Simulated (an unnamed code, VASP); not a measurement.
# K2Te in two plane-wave programs

One calculation is typed for both programs; each brings its own data sets. How far apart do they land? The cell is taken from a series of runs on this material, whose earlier steps may have relaxed, scaled, displaced or heated it; both programs get it as it stands.

Calculated with the unnamed code; plane waves, with VASP 6.6.1 beside it; PBEsol, spin-orbit coupling.

**1. Set-up**

It takes space group Fm-3m (No. 225, cubic). The conventional cell has a = 8.152 Å, b = 8.152 Å, c = 8.152 Å, α = 90.00°, β = 90.00°, γ = 90.00°. K has 4 Te at 3.53 Å nearest. Nearest to Te lie 8 K at 3.53 Å. Farther neighbours and most contacts between anions are not listed.

**2. The unnamed code: relaxation of cell and atoms, PBEsol, spin-orbit coupling**

The unnamed code runs on its fully relativistic PAW (standard-fr) files.

The relaxed volume is the usual yardstick between codes: in a stiff, nearly cubic crystal its relative difference is about their pressure difference at one cell divided by the bulk modulus.

Input file input.yaml:

```yaml
crystal:
  lattice:
    - [0.0, 4.076, 4.076]
    - [4.076, 0.0, 4.076]
    - [4.076, 4.076, 0.0]
  atoms:
    - { symbol: K, position: [0.25, 0.25, 0.25] }
    - { symbol: K, position: [0.75, 0.75, 0.75] }
    - { symbol: Te, position: [0.0, 0.0, 0.0] }
kpoints:
  mp_grid: { grid: [6, 6, 6] }
hamiltonian:
  xc: pbesol
  pseudopotentials: { kind: paw_fr }
scf:
  occupations: { method: gaussian, width: 0.02 }
output:
  forces: true
  stress: true
  eigenvalues: true
magnetization:
  noncollinear: true
  spin_orbit: true
relax:
  adjacent_minimum: "off"
  f_tol: 0.005
  max_steps: 60
  cell: { stress_tol: 0.03 }
```

Started as:

```bash
> dft run input.yaml --threads 4 --pin off --max-ram 8192MiB --backend cpu --events-out ev --progress --plain --runs-dir out
```

Numbers of over 12 decimals in the logs are rounded to 6 here.

Log:

```text
Engine: dft, aarch64-unknown-linux-gnu
Pseudopotentials: kind: paw_fr
Pseudopotential: K, paw_fr, valence charge 9, recommended cutoff 420 eV (normal), K.paw#standard-fr
Pseudopotential: Te, paw_fr, valence charge 16, recommended cutoff 420 eV (normal), Te.paw#standard-fr
Functional definition: PBEsol
  exchange = pbesol_x
  correlation = pbesol_c
non-collinear run that drives no moment, with spin-orbit: no starting moment large enough to seed its density (crystal.atoms[].spin), no starting occupations that ask for one, no magnetisation constraint and no magnetic field, so the semilocal B_xc is pinned to zero
Crystal: 3 atoms, lattice volume = 135.436 Å³
Basis set: ecut = 420 eV, 2685 PW (Γ), exchange–correlation on 80×80×80 points (8 copies of the dense FFT grid, shifted against one another)
Bands: 42, of which v1, the nominal top of the filled ones, is band 34 counted from 1 (33 counted from 0)
Symmetry: 48 space group operations + 48 with time reversal
Magnetic group: BNS 225.117 (UNI 1619), of the structure as read, at distance tolerance 5.1e-5 Å
k-points: 16 of 216
Projection manifold: j_resolved (fully-relativistic pseudo-atomic orbitals)
Non-local potential: K, projectors of the file, l = 0: 3, l = 1: 4, l = 2: 4
Non-local potential: Te, projectors of the file, l = 0: 2, l = 1: 4, l = 2: 4, l = 3: 4
PAW form: soft (Blöchl's): semilocal exchange-correlation on the pseudo side does not see the compensation charge
PAW frozen core: K, regenerated for the run's functional, and the local potential with it (the file was generated under x = pbe(κ = 0.804, μ = 0.219515), c = pbe(β = 0.066725))
PAW frozen core: Te, regenerated for the run's functional, and the local potential with it (the file was generated under x = pbe(κ = 0.804, μ = 0.219515), c = pbe(β = 0.066725))
PAW one-centre angular grid: K, 110 points (default); XC on 64 Gauss nodes
PAW one-centre angular grid: Te, 590 points (default); XC on 64 Gauss nodes
Initial density: superposition of atomic densities (chi_scale 0.1, normalization cell, long waves kept (reshape's long-wave potential 0.00 eV rms))
Initial wavefunctions: pseudopotential atomic-orbital guess
Functional: x = pbesol(κ = 0.804, μ = 0.123457), c = pbesol(β = 0.046)
SCF iter   1: F=—  HF=-9939.956752 eV  |F-HF|=—  |Δ(HF+E_count)|=         —  Δρ=2.87e-2  dr2=1.81e0  dr2_m=0.00e0 (ungated)  ethr=3.10e-3  |M|=0.00e0 ∫|m|=0.00e0 μB  |m|>n=0.0e0 m-floor=0.0e0 τ_xc=0.0e0  β_m=0.30  ⟨swp⟩=12.2  Hψ=2002  notcnv=0
preconditioner: auto → none  [insulator: Δε(μ)=1.359 eV  Ē_g=6.371 eV  σ=0.020 eV  W_gap=1.00  n_scr=14 (ndim 8)  ℏωp=9.0 eV  f_vac=0.025  D(μ)=0.00/eV (n_scr^D=0)  ε∞_Penn≈3.0]
SCF iter   2: F=—  HF=-9939.347950 eV  |F-HF|=—  |Δ(HF+E_count)|=   6.09e-1  Δρ=1.32e-2  dr2=3.27e-1  dr2_m=0.00e0 (ungated)  ethr=3.10e-3  |M|=0.00e0 ∫|m|=0.00e0 μB  |m|>n=0.0e0 m-floor=0.0e0 τ_xc=0.0e0  β_m=0.38  ⟨swp⟩=4.0  Hψ=747  notcnv=0  defer=50
SCF iter   3: F=—  HF=-9939.261934 eV  |F-HF|=—  |Δ(HF+E_count)|=   8.60e-2  Δρ=4.83e-3  dr2=4.76e-2  dr2_m=0.00e0 (ungated)  ethr=9.62e-4  |M|=0.00e0 ∫|m|=0.00e0 μB  |m|>n=0.0e0 m-floor=0.0e0 τ_xc=0.0e0  β_m=0.56  ⟨swp⟩=3.4  Hψ=631  notcnv=0  defer=50
SCF iter   4: F=—  HF=-9939.264951 eV  |F-HF|=—  |Δ(HF+E_count)|=   3.02e-3  Δρ=7.21e-4  dr2=1.12e-3  dr2_m=0.00e0 (ungated)  ethr=1.40e-4  |M|=0.00e0 ∫|m|=0.00e0 μB  |m|>n=0.0e0 m-floor=0.0e0 τ_xc=0.0e0  β_m=0.62  ⟨swp⟩=3.0  Hψ=590  notcnv=0  defer=50
SCF iter   5: F=—  HF=-9939.265734 eV  |F-HF|=—  |Δ(HF+E_count)|=   7.83e-4  Δρ=1.03e-4  dr2=1.53e-5  dr2_m=0.00e0 (ungated)  ethr=3.29e-6  |M|=0.00e0 ∫|m|=0.00e0 μB  |m|>n=0.0e0 m-floor=0.0e0 τ_xc=0.0e0  β_m=0.76  ⟨swp⟩=3.4  Hψ=595  notcnv=0  defer=50
SCF iter   6: F=—  HF=-9939.265863 eV  |F-HF|=—  |Δ(HF+E_count)|=   1.29e-4  Δρ=2.87e-5  dr2=8.62e-7  dr2_m=0.00e0 (ungated)  ethr=4.49e-8  |M|=0.00e0 ∫|m|=0.00e0 μB  |m|>n=0.0e0 m-floor=0.0e0 τ_xc=0.0e0  β_m=0.76  ⟨swp⟩=2.9  Hψ=539  notcnv=0  defer=50
SCF iter   7: F=-9939.265864 eV  HF=-9939.265864 eV  |F-HF|=8.94e-9  |Δ(HF+E_count)|=   8.06e-7  Δρ=2.51e-6  dr2=1.40e-8  dr2_m=0.00e0 (ungated)  ethr=2.94e-10  |M|=0.00e0 ∫|m|=0.00e0 μB  |m|>n=0.0e0 m-floor=0.0e0 τ_xc=0.0e0  ⟨swp⟩=14.6  Hψ=1788  notcnv=0
SCF 1 converged in 7 iterations: F = -9939.265864 eV  dr2 = 1.40e-8
  greatest PAW one-centre occupation: 0.998 electrons in one spin orbital (limit 2), on the Te atom at site 2 (counted from 0), in its partial waves of l = 2
relax step   1: F+E_penalty+E_count = -9939.26586370 eV  Δ(F+E_penalty+E_count) = +0.000e0 eV  max|allowed force component| = 1.619e-17 eV/Å  Δτ_max = 0.0000 Å  P = -0.289 GPa  Ω = 135.436 Å³  (7 SCF iters, dr2 threshold 1.00e-7 eV, accepted)
[...]
relax step   3: F+E_penalty+E_count = -9939.26861664 eV  Δ(F+E_penalty+E_count) = -9.190e-4 eV  max|allowed force component| = 5.223e-17 eV/Å  Δτ_max = 0.0000 Å  P = +0.007 GPa  Ω = 132.505 Å³  energy of the carried Pulay correction = +1.115e-4 eV  (5 SCF iters, dr2 threshold 7.02e-8 eV, accepted)
[...]
relax step   4: F+E_penalty+E_count = -9939.26850599 eV  Δ(F+E_penalty+E_count) = +1.107e-4 eV  max|allowed force component| = 5.223e-17 eV/Å  Δτ_max = 0.0000 Å  P = +0.007 GPa  Ω = 132.505 Å³  stress off target by 6.57e-3 GPa  SCF on the basis re-selected at this cell (its energy is not comparable with the rows above)  (6 SCF iters)
basis re-selected at this cell: Δ(F+E_penalty+E_count) = +1.107e-4 eV, ΔP = -0.000 GPa vs the last step (what re-selecting the basis moved, of the pressure what is left beyond the Pulay correction that the steps carried, after the strain that the cell walked since its last selection, with what the two solves' SCF thresholds leave and, on support functions, any second-order correction that the steps lacked; it is no m [...]
SCF converged after 6 iterations
Magnetization: |M| = 0.0000 μB,  M = (+0.0000, +0.0000, +0.0000) μB
Absolute magnetization: 0.0000 μB (∫|m|)
  site 0: m = (+0.0000, +0.0000, +0.0000) μB, |m| = 0.0000 μB  (R = 1.45 Å)
  site 1: m = (+0.0000, +0.0000, +0.0000) μB, |m| = 0.0000 μB  (R = 1.45 Å)
  site 2: m = (+0.0000, +0.0000, +0.0000) μB, |m| = 0.0000 μB  (R = 1.45 Å)
Free energy (F): -9939.268506 eV
Harris-Foulkes:  -9939.268506 eV  (|F-HF|=0.00e0)
Internal energy: -9939.268506 eV  (E = F + TS)
E sigma→0 (E₀):  -9939.268506 eV
Fermi energy:    3.791908 eV
--- Per-component energies (eV) ---
  E_band       = -542.412840
  E_kinetic    = 689.290769
  E_local      = -3068.014761  (includes V_loc(G=0)·N_el)
  E_nonlocal   = -279.546873
  E_hartree    = 1494.263113
  E_xc         = -390.731675
  E_vxc        = -432.021974  (∫ρ·V_xc dr)
  E_paw        = -6112.110255  (= ΣΔE_a)
  E_vpaw       = -440.646125  (= ΣTr[D̂ρ^β])
  E_aug_tail   = -0.000186  (compensation charges beyond the density's cutoff)
  E_ewald      = -2273.013378
  E_core_change = 0.594741  (= ΣΔE_core)
  E_smearing   = -0.000000  (= −TS)
  E_closure    = 0.000000  (closes the sum)
  Σ components = -9939.268506   (vs F -9939.268506, Δ=0.00e0)
--- Forces (eV/Å), atoms counted from 1 ---
  atom   1  K     -0.00000000     0.00000000     0.00000000
  atom   2  K      0.00000000    -0.00000000    -0.00000000
  atom   3  Te     0.00000000     0.00000000     0.00000000
  max |Σ_I F_I| component: 1.50e-17 eV/Å
--- Stress (GPa, compression-positive) ---
        0.006570       0.000000      -0.000000
       -0.000000       0.006570       0.000000
       -0.000000       0.000000       0.006570
  P = ⅓ Tr σ = 0.0066 GPa (0.066 kbar)
--- Band table (eV; the first three rows and the last of 16) ---
  k-point 0: bands = [... 30 lower, 2.7458, 2.7458, 2.7458, 2.7458, 4.7680, 4.7680, 7.5751, 7.5751, ... 4 higher]
  k-point 1: bands = [... 30 lower, 2.5867, 2.5867, 2.7636, 2.7636, 5.3114, 5.3114, 7.5566, 7.5566, ... 4 higher]
  k-point 2: bands = [... 30 lower, 2.4851, 2.4851, 2.7985, 2.7985, 6.1947, 6.1947, 7.5714, 7.5714, ... 4 higher]
  k-point 15: bands = [... 30 lower, 2.3768, 2.3768, 2.6836, 2.6836, 5.8936, 5.8936, 7.2879, 7.2879, ... 4 higher]
--- Relaxed structure (3 steps of the walk, 3 accepted, 1 SCFs on fresh bases) ---
  F+E_penalty+E_count = -9939.26850599 eV   max|allowed force component| = 5.223e-17 eV/Å   (the final SCF, on the basis selected at the relaxed cell)
  cell:  # Å, volume = 132.5054 Å³
    - [0, 4.046391, 4.046391]
    - [4.046391, 0, 4.046391]
    - [4.046391, 4.046391, 0]
  atoms:
    - { symbol: K, position: [0.250000, 0.250000, 0.250000] }
    - { symbol: K, position: [0.75, 0.75, 0.75] }
    - { symbol: Te, position: [0, 0, 0] }
```

Wall time 19 s (4 threads of Arm Neoverse V1, shared host); peak memory 0.79 GiB.

Reading the cycles: dr2 is the Hartree energy of the density residual (eV), the measure of convergence; HF is the Harris–Foulkes estimate of the energy, which meets the free energy F at convergence.

(Continued in part 2 of 2.)

[Lines on the potential files, build, host, timing and source positions are cut from VASP's logs without a mark.]

[Logs are printed without paths, hosts, clocks, repeated set-up lines and the standing remarks that a program may print on its own settings, such as how far it seeks lower states.]

[Hosts, paths, dates, database ids (printed as entryN), source tags and the programs' standing remarks are cut or masked in the printed files.]

[VASP runs that did not converge can be left out without a line of their own.]
